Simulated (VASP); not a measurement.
# NbRu (Pm-3m) in VASP: elastic constants with PBEsol

Aim: the elastic constants of NbRu with PBEsol.

All numbers are computed with VASP 6.6.1; they aren't measurements. Logs are shortened: lines on timing, memory, paths and dates and some standing lists are left out, and cuts for length are marked.

### 1 The cell of the first run

The structure is cubic, space group Pm-3m (No. 221). Conventional cell: a = 3.141 Å, b = 3.141 Å, c = 3.141 Å, α = 90.00°, β = 90.00°, γ = 90.00°. Within 3.6 Å of Nb (site symmetry m-3m) lie 8 Ru at 2.72 Å and 6 Nb at 3.14 Å. Ru (site symmetry m-3m) has 8 Nb at 2.72 Å and 6 Ru at 3.14 Å within 3.6 Å.

### 2 Elastic constants, PBEsol

File INCAR:

```
  ALGO = Normal
  EDIFF = 1E-8
  ENCUT = 500
  GGA = PS
  GGA_COMPAT = False
  IBRION = 6
  ISIF = 3
  ISMEAR = -1
  LASPH = True
  LCHARG = False
  LREAL = False
  LWAVE = False
  NBANDS = 20
  NELM = 120
  NFREE = 2
  NSW = 1
  POTIM = 0.015
  PREC = Accurate
  SIGMA = 0.1
```

File KPOINTS:

```
k-points
0
Gamma
  16 16 16
```

File POSCAR:

```
NbRu
1.0
    3.1406938001      0.0000000000      0.0000000000
    0.0000000000      3.1406938001      0.0000000000
    0.0000000000      0.0000000000      3.1406938001
Nb Ru
1 1
Direct
    0.0000000000      0.0000000000      0.0000000000
    0.5000000000      0.5000000000      0.5000000000
```

Potentials or basis: VASP PAW PBE potentials, release 64 (Nb_sv, Ru_pv).

On the command line:

```sh
$ cat potpaw_PBE.64/Nb_sv/POTCAR potpaw_PBE.64/Ru_pv/POTCAR > POTCAR
$ mpirun -np 1 vasp_std > vasp.out
```

OUTCAR:

```text
EDIFF = 1E-8
   ENCUT = 500
   GGA = PS
   IBRION = 6
   ISIF = 3
   ISMEAR = -1
   LASPH = True
   LREAL = False
   NELM = 120
   NFREE = 2
   NSW = 1
   POTIM = 0.015
   PREC = Accurate

 ion  position               nearest neighbor table
   1  0.000  0.000  0.000-   2 2.72   2 2.72   2 2.72   2 2.72   2 2.72   2 2.72   2 2.72   2 2.72

   2  0.500  0.500  0.500-   1 2.72   1 2.72   1 2.72   1 2.72   1 2.72   1 2.72   1 2.72   1 2.72

  LATTYP: Found a simple cubic cell.
 ALAT       =     3.1406938001

  Lattice vectors:

 A1 = (   3.1406938001,   0.0000000000,   0.0000000000)
 A2 = (   0.0000000000,   3.1406938001,   0.0000000000)
 A3 = (   0.0000000000,   0.0000000000,   3.1406938001)

Analysis of symmetry for initial positions (statically):
=====================================================================
 Subroutine PRICEL returns:
 Original cell was already a primitive cell.

 Routine SETGRP: Setting up the symmetry group for a
 simple cubic supercell.

 Subroutine GETGRP returns: Found 48 space group operations
 (whereof 48 operations were pure point group operations)
 out of a pool of 48 trial point group operations.

The static configuration has the point symmetry O_h .

Analysis of symmetry for dynamics (positions and initial velocities):
=====================================================================
 Subroutine PRICEL returns:
 Original cell was already a primitive cell.

 Routine SETGRP: Setting up the symmetry group for a
 simple cubic supercell.

 Subroutine GETGRP returns: Found 48 space group operations
 (whereof 48 operations were pure point group operations)
 out of a pool of 48 trial point group operations.

The dynamic configuration has the point symmetry O_h .

 Subroutine INISYM returns: Found 48 space group operations
 (whereof 48 operations are pure point group operations),
[... 343 lines left out ...]

 k-point     1 :       0.0000    0.0000    0.0000
  band No.  band energies     occupation
      1     -42.5943      2.00000
      2     -30.2302      2.00000
      3     -30.2302      2.00000
      4     -30.2299      2.00000
      5     -18.4724      2.00000
      6     -18.4724      2.00000
[... 541 lines left out ...]
     19      17.2253      0.00000
     20      23.1535      0.00000

 [... further k-points ...]

------------------------ aborting loop because EDIFF is reached ----------------------------------------

  FORCE on cell =-STRESS in cart. coord.  units (eV):
  Direction    XX          YY          ZZ          XY          YZ          ZX
  --------------------------------------------------------------------------------------
  -------------------------------------------------------------------------------------
  Total       -0.0510218     -0.0492057     -0.0492057      0.0000000      0.0000000      0.0000000
  in kB       -2.6386949     -2.5447717     -2.5447717      0.0000000      0.0000000      0.0000000
  external PRESSURE =      -2.5760795 kB  Pullay stress =       0.0000000 kB
[... 17 lines left out ...]
  FREE ENERGIE OF THE ION-ELECTRON SYSTEM (eV)
  ---------------------------------------------------
  free  energy   TOTEN  =       -21.4712006705 eV

  energy  without entropy=      -21.3748603281  energy(sigma->0) =      -21.42303050

 INTERNAL STRAIN TENSORS FROM STRAINED CELLS
 ============================================

 INTERNAL STRAIN TENSOR FOR ION    1 for displacements in x,y,z  (eV/Angst):
          X           Y           Z          XY          YZ          ZX
  --------------------------------------------------------------------------------
  x     0.00000     0.00000     0.00000     0.00000     0.00000    -0.00000
  y     0.00000     0.00000     0.00000     0.00000     0.00000     0.00000
  z     0.00000     0.00000     0.00000     0.00000     0.00000     0.00000

 INTERNAL STRAIN TENSORS FROM DISPLACED ATOMS
 ============================================

 INTERNAL STRAIN TENSOR FOR ION    1 for displacements in x,y,z  (eV/Angst):
          X           Y           Z          XY          YZ          ZX
  --------------------------------------------------------------------------------
  x     0.00000     0.00000     0.00000     0.00000     0.00000     0.00000
  y     0.00000     0.00000     0.00000     0.00000     0.00000     0.00000
  z     0.00000     0.00000     0.00000     0.00000     0.00000     0.00000

 INTERNAL STRAIN TENSOR FOR ION    2 for displacements in x,y,z  (eV/Angst):
          X           Y           Z          XY          YZ          ZX
  --------------------------------------------------------------------------------
  x     0.00000     0.00000     0.00000     0.00000     0.00000     0.00000
  y     0.00000     0.00000     0.00000     0.00000     0.00000     0.00000
  z     0.00000     0.00000     0.00000     0.00000     0.00000     0.00000

 Eigenvectors and eigenvalues of the dynamical matrix
 ----------------------------------------------------

   1 f  =    4.069164 THz    25.567310 2PiTHz  135.732694 cm-1    16.828702 meV
             X         Y         Z           dx          dy          dz
      0.000000  0.000000  0.000000     0.722641   -0.000000   -0.000000
      1.570347  1.570347  1.570347    -0.691223    0.000000    0.000000
[... 21 lines left out ...]
   6 f/i=    0.004796 THz     0.030134 2PiTHz    0.159976 cm-1     0.019835 meV
             X         Y         Z           dx          dy          dz
      0.000000  0.000000  0.000000    -0.000000   -0.000000   -0.691223
      1.570347  1.570347  1.570347     0.000000    0.000000   -0.722641

--------------------------------------------------------------------------------------------------------

 ELASTIC MODULI CONTR FROM IONIC RELAXATION (kBar)
 Direction    XX          YY          ZZ          XY          YZ          ZX
 --------------------------------------------------------------------------------
 XX           0.0000      0.0000      0.0000      0.0000      0.0000      0.0000
 YY           0.0000      0.0000      0.0000      0.0000      0.0000      0.0000
 ZZ           0.0000      0.0000      0.0000      0.0000      0.0000      0.0000
 XY           0.0000      0.0000      0.0000      0.0000      0.0000      0.0000
 YZ           0.0000      0.0000      0.0000      0.0000      0.0000      0.0000
 ZX           0.0000      0.0000      0.0000      0.0000      0.0000      0.0000
 --------------------------------------------------------------------------------

 TOTAL ELASTIC MODULI (kBar)
 Direction    XX          YY          ZZ          XY          YZ          ZX
 --------------------------------------------------------------------------------
 XX        1777.8594   2908.8782   2908.8782     -0.0000     -0.0000     -0.0000
 YY        2908.8782   1777.8594   2908.8782      0.0000     -0.0000     -0.0000
 ZZ        2908.8782   2908.8782   1777.8594     -0.0000     -0.0000     -0.0000
 XY          -0.0000      0.0000     -0.0000    746.5347      0.0000      0.0000
 YZ          -0.0000     -0.0000     -0.0000      0.0000    746.5347      0.0000
 ZX          -0.0000     -0.0000     -0.0000      0.0000      0.0000    746.5347
 --------------------------------------------------------------------------------
```

stdout:

```text
POSCAR found type information on POSCAR NbRu
 POSCAR found :  2 types and       2 ions
 scaLAPACK will be used
 -----------------------------------------------------------------------------
|                                                                             |
|                                                                             |
|     You enforced a specific xc type in the INCAR file but a different       |
|     I HOPE YOU KNOW WHAT YOU ARE DOING!                                     |
|                                                                             |
[... 33 lines left out ...]
 Finite differences progress:
 bond charge predicted
 Finite differences progress:
 bond charge predicted
 Finite differences progress:
 bond charge predicted
 Finite differences progress:
 bond charge predicted
 Finite differences progress:
 bond charge predicted
 Finite differences progress:
```

Wall time 86 min (1 thread of Intel Xeon 8259CL, shared host); peak memory 1.1 GiB.

Results:

```
Elastic constants C11, C12, C44 : 178, 291, 75 GPa
Voigt bulk modulus              : 253 GPa
Highest phonon frequency at Γ   : 136 cm⁻¹
```

Phonon frequencies in cm⁻¹ (negative: imaginary):
```tsv
q point	frequencies
(0.000, 0.000, 0.000)	0 0 0 136 136 136
```

Elastic tensor in Voigt notation (GPa, in the Cartesian axes of the cell as first typed):
```
178 291 291   0   0   0
291 178 291   0   0   0
291 291 178   0   0   0
  0   0   0  75   0   0
  0   0   0   0  75   0
  0   0   0   0   0  75
```

Clamped-ion elastic tensor (GPa):
```
178 291 291   0   0   0
291 178 291   0   0   0
291 291 178   0   0   0
  0   0   0  75   0   0
  0   0   0   0  75   0
  0   0   0   0   0  75
```

Caveat: the elastic tensor has a negative eigenvalue, so either the cell is unstable as it stands or the mesh is too thin; the PAW data sets were made with another functional, which shifts forces and pressure a little.
